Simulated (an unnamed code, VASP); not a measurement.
# Cross-check of TiCo between VASP and the unnamed code, part 2 of 2

Aim: how closely do two programs agree when they are given the same cell, functional and k mesh? The cell is taken from a series of runs on this material, whose earlier steps may have relaxed, scaled, displaced or heated it; both programs get it as it stands.

VASP 6.6.1 and the unnamed code.

So far: The structure; the unnamed code: zone-centre phonons, PBE.

## Step 3: VASP: zone-centre phonons, PBE

Level of this step: PBE, spin-polarised from a ferromagnetic start; plane waves and PAW (Ti_sv, Co) (VASP).

The same cell, functional, mesh and smearing now go to VASP, with its own data sets.

Lines of VASP's logs that name or quote its potential files are left out.

Contents of INCAR:

```
SYSTEM = TiCo
PREC = Accurate
ENCUT = 600
EDIFF = 1E-08
NELM = 200
ISMEAR = 0
SIGMA = 0.15
LREAL = .FALSE.
ALGO = Normal
GGA = PE
NBANDS = 18
ISPIN = 2
MAGMOM = -0.04 0.98
LASPH = .TRUE.
LMAXMIX = 4
LORBIT = 11
LWAVE = .FALSE.
LCHARG = .FALSE.
ISIF = 2
IBRION = 8
GGA_COMPAT = .FALSE.
KPAR = 2
```

Contents of POSCAR:

```
TiCo
1.0
    2.9854662065      0.0000000000      0.0000000000
    0.0000000000      2.9854662065      0.0000000000
    0.0000000000      0.0000000000      2.9854662065
Ti Co
1 1
Direct
    0.0000000000      0.0000000000      0.0000000000
    0.5000000000      0.5000000000      0.5000000000
```

Contents of KPOINTS:

```
Automatic mesh
0
Gamma
16 16 16
0 0 0
```

PAW data sets: Ti_sv and Co (PBE family, release 64).

On the command line:

```bash
mpirun -np 2 vasp_std
```

Numbers of over 12 decimals in the logs are rounded to 6 here.

Log:

```text
[banner, memory and clock lines left out]
running    2 mpi-ranks, on    1 nodes
 distrk:  each k-point on    1 cores,    2 groups
 distr:  one band on    1 cores,    1 groups

 POSCAR found type information on POSCAR TiCo
 POSCAR found :  2 types and       2 ions
 LDA part: xc-table for (Slater+PW92), standard interpolation
 POSCAR, INCAR and KPOINTS ok, starting setup
 FFT: planning ... GRIDC
 FFT: planning ... GRID_SOFT
 FFT: planning ... GRID
 WAVECAR not read
 entering main loop
       N       E                     dE             d eps       ncg     rms          rms(c)
DAV:   1     0.165485245156E+03    0.16549E+03   -0.11065E+04 11952   0.162E+03
DAV:   2    -0.816120337106E+01   -0.17365E+03   -0.16829E+03 11992   0.359E+02
DAV:   3    -0.177034162325E+02   -0.95422E+01   -0.93979E+01 15936   0.903E+01
DAV:   4    -0.179632360270E+02   -0.25982E+00   -0.25842E+00 14242   0.127E+01
DAV:   5    -0.179721044957E+02   -0.88685E-02   -0.88664E-02 14812   0.227E+00    0.133E+01
DAV:   6    -0.163877936561E+02    0.15843E+01   -0.11692E+01 13022   0.477E+01    0.877E+00
DAV:   7    -0.178423225308E+02   -0.14545E+01   -0.19580E+01 15130   0.412E+01    0.201E+01
DAV:   8    -0.156577987708E+02    0.21845E+01   -0.11088E+01 15462   0.294E+01    0.171E+00
DAV:   9    -0.156738934631E+02   -0.16095E-01   -0.22867E-01 15884   0.454E+00    0.222E+00
DAV:  10    -0.156755825085E+02   -0.16890E-02   -0.50672E-02 14984   0.250E+00    0.144E+00
DAV:  11    -0.156834515790E+02   -0.78691E-02   -0.44419E-02 17256   0.218E+00    0.960E-01
DAV:  12    -0.156855023135E+02   -0.20507E-02   -0.48458E-02 17306   0.214E+00    0.496E-01
DAV:  13    -0.156855587613E+02   -0.56448E-04   -0.69626E-03 15226   0.861E-01    0.333E-01
DAV:  14    -0.156852675845E+02    0.29118E-03   -0.26709E-03 16474   0.586E-01    0.114E-01
DAV:  15    -0.156852347471E+02    0.32837E-04   -0.21441E-04 15502   0.119E-01    0.495E-02
DAV:  16    -0.156852328251E+02    0.19220E-05   -0.11066E-04 16438   0.817E-02    0.721E-03
DAV:  17    -0.156852331165E+02   -0.29136E-06   -0.59404E-06 15470   0.227E-02    0.436E-03
DAV:  18    -0.156852333844E+02   -0.26794E-06   -0.12503E-06 15756   0.123E-02    0.294E-03
DAV:  19    -0.156852334769E+02   -0.92550E-07   -0.12341E-07 16448   0.395E-03    0.940E-04
DAV:  20    -0.156852334877E+02   -0.10719E-07   -0.13531E-08  7836   0.119E-03    0.200E-04
DAV:  21    -0.156852334867E+02    0.97043E-09   -0.21100E-09  6140   0.456E-04
   1 F= -.15685233E+02 E0= -.15675688E+02  d E =-.190906E-01  mag=     0.8548
 Linear response reoptimize wavefunctions to high precision
DAV:   1    -0.156852334763E+02    0.10379E-07   -0.85250E-10  6488   0.374E-04
DAV:   2    -0.156852334763E+02   -0.90949E-12   -0.15360E-10  6166   0.122E-04
 Linear response DOF=           2
 Linear response progress:
  Degree of freedom:   1/  2
       N       E                     dE             d eps       ncg     rms          rms(c)
RMM:   1    -0.664135195795E+00   -0.66414E+00    0.29344E+01 30186   0.133E+02
RMM:   2    -0.608510947780E+00    0.55624E-01   -0.38515E-01 51255   0.472E+00    0.269E-01
RMM:   3    -0.608328678499E+00    0.18227E-03   -0.20504E-02 54320   0.120E+00    0.127E-01
RMM:   4    -0.608825385496E+00   -0.49671E-03   -0.86036E-03 62414   0.521E-01    0.510E-02
RMM:   5    -0.609430405851E+00   -0.60502E-03   -0.13863E-03 56956   0.192E-01    0.273E-02
RMM:   6    -0.610182014468E+00   -0.75161E-03   -0.32302E-04 61670   0.920E-02    0.136E-02
RMM:   7    -0.610743978907E+00   -0.56196E-03   -0.75746E-05 61573   0.437E-02    0.423E-03
RMM:   8    -0.610822530537E+00   -0.78552E-04   -0.23438E-05 66633   0.186E-02    0.277E-03
RMM:   9    -0.611005379708E+00   -0.18285E-03   -0.97461E-06 61383   0.102E-02    0.102E-03
RMM:  10    -0.611020172488E+00   -0.14793E-04   -0.51357E-06 62693   0.534E-03    0.212E-04
RMM:  11    -0.611018412542E+00    0.17599E-05   -0.37571E-06 68483   0.294E-03    0.170E-04
RMM:  12    -0.611021127522E+00   -0.27150E-05   -0.28684E-06 63436   0.178E-03    0.498E-05
RMM:  13    -0.611022821191E+00   -0.16937E-05   -0.24486E-06 63855   0.123E-03    0.126E-05
RMM:  14    -0.611023146796E+00   -0.32560E-06   -0.20764E-06 69750   0.876E-04    0.122E-05
[...]
RMM:  26    -0.611024604553E+00    0.20078E-07   -0.57468E-07 66145   0.189E-04    0.650E-07
RMM:  27    -0.611024610265E+00   -0.57118E-08   -0.52714E-07 62372   0.175E-04    0.866E-07
RMM:  28    -0.611024612225E+00   -0.19596E-08   -0.49716E-07 54546   0.164E-04    0.194E-06
RMM:  29    -0.611024615374E+00   -0.31496E-08   -0.39725E-07 48134   0.153E-04    0.265E-06
RMM:  30    -0.611024616898E+00   -0.15233E-08   -0.42573E-07 56598   0.144E-04    0.354E-06
RMM:  31    -0.611024618583E+00   -0.16852E-08   -0.33124E-07 49815   0.136E-04    0.367E-06
RMM:  32    -0.611024633095E+00   -0.14512E-07   -0.39339E-07 66394   0.130E-04    0.312E-06
RMM:  33    -0.611024643556E+00   -0.10461E-07   -0.30473E-07 52414   0.122E-04    0.335E-06
 first order change of Fermi-energy  -0.11641E-02
 force on displaced ion       1 direction 1 :  -4.946  -0.000   0.000
 Linear response progress:
  Degree of freedom:   2/  2
       N       E                     dE             d eps       ncg     rms          rms(c)
RMM:   1    -0.165086318032E+00   -0.16509E+00   -0.10323E-01 59495   0.365E+00
RMM:   2    -0.165429397561E+00   -0.34308E-03   -0.62101E-03 53448   0.619E-01    0.339E-01
RMM:   3    -0.165657078210E+00   -0.22768E-03   -0.18176E-03 54188   0.293E-01    0.172E-01
RMM:   4    -0.165595849652E+00    0.61229E-04   -0.28797E-04 54057   0.142E-01    0.816E-02
RMM:   5    -0.165977431975E+00   -0.38158E-03   -0.23241E-04 47759   0.146E-01    0.153E-01
RMM:   6    -0.165979777589E+00   -0.23456E-05   -0.13644E-04 46557   0.116E-01    0.119E-02
RMM:   7    -0.165977090962E+00    0.26866E-05   -0.25840E-05 58246   0.331E-02    0.607E-03
RMM:   8    -0.165950639107E+00    0.26452E-04   -0.26604E-06 60319   0.110E-02    0.322E-03
RMM:   9    -0.165942842061E+00    0.77970E-05   -0.71806E-07 59778   0.516E-03    0.122E-03
RMM:  10    -0.165941675531E+00    0.11665E-05   -0.20476E-07 61664   0.243E-03    0.559E-04
RMM:  11    -0.165936558225E+00    0.51173E-05   -0.18524E-08 64723   0.115E-03    0.183E-04
RMM:  12    -0.165935063373E+00    0.14949E-05   -0.60971E-08 62195   0.584E-04    0.502E-05
RMM:  13    -0.165935085542E+00   -0.22169E-07   -0.59583E-09 69240   0.283E-04    0.306E-05
RMM:  14    -0.165935051130E+00    0.34412E-07    0.15846E-08 62815   0.162E-04    0.941E-06
RMM:  15    -0.165935071629E+00   -0.20499E-07    0.16366E-08 65601   0.917E-05    0.390E-06
RMM:  16    -0.165935108216E+00   -0.36587E-07   -0.59881E-10 71309   0.568E-05    0.217E-06
RMM:  17    -0.165935118807E+00   -0.10591E-07    0.11584E-08 69590   0.391E-05    0.138E-06
RMM:  18    -0.165935120732E+00   -0.19246E-08   -0.16694E-09 67419   0.306E-05    0.615E-07
 first order change of Fermi-energy   0.12292E-02
 force on displaced ion       2 direction 1 :  -4.938   0.000   0.000
 Linear response finished
```

Hardware: 2 MPI ranks of AMD EPYC 9B14 (Zen 4), shared host.

OUTCAR, selected parts (step 3):

```text
ion  position               nearest neighbor table
   1  0.000  0.000  0.000-   2 2.59   2 2.59   2 2.59   2 2.59   2 2.59   2 2.59   2 2.59   2 2.59

  LATTYP: Found a simple cubic cell.
 ALAT       =     2.9854662065

 Subroutine GETGRP returns: Found 48 space group operations
 (whereof 48 operations were pure point group operations)

The static configuration has the point symmetry O_h .

 Found    165 irreducible k-points:

   k-points           NKPTS =    165   k-points in BZ     NKDIM =    165   number of bands    NBANDS=     18

   dimension x,y,z NGX =    24 NGY =   24 NGZ =   24
   dimension x,y,z NGXF=    48 NGYF=   48 NGZF=   48

   ENCUT  =  600.0 eV  44.10 Ry    6.64 a.u.   5.96  5.96  5.96*2*pi/ulx,y,z

   NELECT =      21.0000    total number of electrons

 k-points in reciprocal lattice and weights: Automatic mesh
   0.00000000  0.00000000  0.00000000       0.000
   0.06250000  0.00000000  0.00000000       0.001
   0.12500000  0.00000000  0.00000000       0.001
   0.18750000  0.00000000  0.00000000       0.001
   0.25000000  0.00000000  0.00000000       0.001
   0.31250000  0.00000000  0.00000000       0.001
   0.37500000  0.00000000  0.00000000       0.001
   0.43750000  0.00000000  0.00000000       0.001
   0.50000000  0.00000000  0.00000000       0.001
[...]
0.50000000  0.50000000  0.43750000       0.001
   0.50000000  0.50000000  0.50000000       0.000

 average (electrostatic) potential at core
       1 -71.2518       2 -78.7992

  Total       -0.0917799     -0.0917799     -0.0917799      0.0000000      0.0000000      0.0000000
  in kB       -5.5261383     -5.5261383     -5.5261383      0.0000000      0.0000000      0.0000000
  external PRESSURE =      -5.5261383 kB  Pullay stress =       0.0000000 kB

  energy-cutoff  :      600.00
  volume of cell :       26.61
      direct lattice vectors                 reciprocal lattice vectors
     2.985466206  0.000000000  0.000000000     0.334956061  0.000000000  0.000000000
     0.000000000  2.985466206  0.000000000     0.000000000  0.334956061  0.000000000
     0.000000000  0.000000000  2.985466206     0.000000000  0.000000000  0.334956061

 POSITION                                       TOTAL-FORCE (eV/Angst)
 -----------------------------------------------------------------------------------
      0.00000      0.00000      0.00000         0.000000      0.000000      0.000000
      1.49273      1.49273      1.49273         0.000000      0.000000      0.000000
 -----------------------------------------------------------------------------------
    total drift:                                0.000000      0.000000     -0.000000

 Eigenvectors and eigenvalues of the dynamical matrix
 ----------------------------------------------------

   1 f  =    6.762102 THz    42.487543 2PiTHz  225.559459 cm-1    27.965796 meV
             X         Y         Z           dx          dy          dz
      0.000000  0.000000  0.000000     0.743078    0.000000    0.000000
      1.492733  1.492733  1.492733    -0.669204    0.000000    0.000000

   2 f  =    6.762102 THz    42.487543 2PiTHz  225.559459 cm-1    27.965796 meV
             X         Y         Z           dx          dy          dz
      0.000000  0.000000  0.000000     0.000000    0.743078    0.000000
      1.492733  1.492733  1.492733     0.000000   -0.669204    0.000000

   3 f  =    6.762102 THz    42.487543 2PiTHz  225.559459 cm-1    27.965796 meV
             X         Y         Z           dx          dy          dz
      0.000000  0.000000  0.000000    -0.000000   -0.000000    0.743078
      1.492733  1.492733  1.492733     0.000000    0.000000   -0.669204

   4 f/i=    0.002894 THz     0.018183 2PiTHz    0.096532 cm-1     0.011968 meV
             X         Y         Z           dx          dy          dz
      0.000000  0.000000  0.000000     0.000000    0.669204    0.000000
      1.492733  1.492733  1.492733     0.000000    0.743078    0.000000

   5 f/i=    0.002894 THz     0.018183 2PiTHz    0.096532 cm-1     0.011968 meV
             X         Y         Z           dx          dy          dz
      0.000000  0.000000  0.000000     0.000000    0.000000   -0.669204
      1.492733  1.492733  1.492733    -0.000000    0.000000   -0.743078

   6 f/i=    0.002894 THz     0.018183 2PiTHz    0.096532 cm-1     0.011968 meV
             X         Y         Z           dx          dy          dz
      0.000000  0.000000  0.000000    -0.669204    0.000000    0.000000
      1.492733  1.492733  1.492733    -0.743078    0.000000    0.000000

 ELASTIC MODULI CONTR FROM IONIC RELAXATION (kBar)
 Direction    XX          YY          ZZ          XY          YZ          ZX
 --------------------------------------------------------------------------------
 XX           0.0000      0.0000      0.0000      0.0000      0.0000      0.0000
 YY           0.0000      0.0000      0.0000      0.0000      0.0000      0.0000
 ZZ           0.0000      0.0000      0.0000      0.0000      0.0000      0.0000
 XY           0.0000      0.0000      0.0000      0.0000      0.0000      0.0000
 YZ           0.0000      0.0000      0.0000      0.0000      0.0000      0.0000
 ZX           0.0000      0.0000      0.0000      0.0000      0.0000      0.0000
 --------------------------------------------------------------------------------

 magnetization (x)
# of ion       s       p       d       tot
------------------------------------------
    1       -0.002  -0.013  -0.018  -0.034
    2        0.028  -0.005   0.916   0.939
--------------------------------------------------
tot          0.026  -0.018   0.898   0.905
```

The cell holds one magnetic atom, so no antiferromagnetic order fits into it.

## Step 4: Differences

Known differences besides the potentials themselves: VASP starts from the moments at which the unnamed code ended; VASP's run holds the zone centre alone; the data sets hold 29 valence electrons in the unnamed code (on its default PAW (the set named soft_2) files) and 21 in VASP; the cutoff is 420 eV in the unnamed code and 600 eV in VASP. Total energies have different zeros and are not compared.

Compared:

```csv
quantity,unnamed code,VASP,difference
optical mode 1 to 3 (cm⁻¹),227.5,225.6,+0.84 %
```

Modes are paired by rising frequency, not by their patterns, so a pair may set unlike modes beside each other; they are those without the splitting of longitudinal modes. Moments aren't recorded for both runs of this pair, so they may hold unlike magnetic states.

## Step 5: Summary of results

| Item | Value |
| --- | --- |
| r.m.s. difference of the optical zone-centre modes, each program's sorted by frequency (zone-centre phonons, PBE) | 1.9 cm⁻¹ |
| difference in optical mode 1 to 3 (zone-centre phonons, PBE) | +0.8 % |

**Reading.** The r.m.s. difference of the optical zone-centre modes, each program's sorted by frequency is 1.9 cm⁻¹ (zone-centre phonons, PBE). The data sets hold unlike numbers of valence electrons (29 in the unnamed code and 21 in VASP), so part of the differences may come from the potentials. Among the rows given in per cent, the largest difference of the zone-centre phonons, PBE pair is in optical mode 1 to 3, +0.8 %. How closely two codes agree says nothing of how well the functional describes the real material.

[Lines on the potential files, build, host, timing and source positions are cut from VASP's logs without a mark.]

[Logs are printed without paths, hosts, clocks, repeated set-up lines and the standing remarks that a program may print on its own settings, such as how far it seeks lower states.]

[Hosts, paths, dates, database ids (printed as entryN), source tags and the programs' standing remarks are cut or masked in the printed files.]

[VASP runs that did not converge can be left out without a line of their own.]
